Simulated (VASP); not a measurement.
The cell holds one Ir (fcc) (110) slab, with vacuum along c, ions free to move until forces fall under 0.03 eV/Å, no reconstruction beyond this cell, dipole correction on.

Consider the following.

```
Ir
1.0
    2.72374     0.00000     0.00000
    0.00000     3.85195     0.00000
    0.00000     0.00000    25.94161
Ir
8
Direct
  0.00000   0.00000   0.32169
  0.50000   0.50000   0.36620
  0.00000   0.00000   0.42217
  0.50000   0.50000   0.47489
  0.00000   0.00000   0.52511
  0.50000   0.50000   0.57783
  0.00000   0.00000   0.63380
  0.50000   0.50000   0.67831
```

These are r2SCAN meta-GGA, VASP's PBE PAW potentials (set 64) (plane waves; VASP) values and carry that method's errors. Run with 400 eV cut-off, 10×7×1 Γ-centred mesh, first-order Methfessel-Paxton smearing of 0.10 eV, potentials Ir.

Slab and bulk use different k-meshes, so the surface energy is good to a few per cent at best. Unless said otherwise, spin-orbit coupling is left out, though it shifts the bands of the heavy elements here.

```
Quantity                                                     Value
------------------------  ----------------------------------------
surface energy                                           3.08 J/m²
work function                                              4.82 eV
band gap (on the k-mesh)  none (metal, semimetal or under 0.01 eV)
```

Measured: work function 5.42 eV (computed value off by -0.60 eV), as given by Richard Tran et al., Surface Science (2019), arXiv:1902.07811. Real clean Ir(110) reconstructs into facets, while this slab is unreconstructed, so the difference isn't the functional's error alone.

The cell is a thin slab with vacuum, built from Ir (fcc): (110) face.
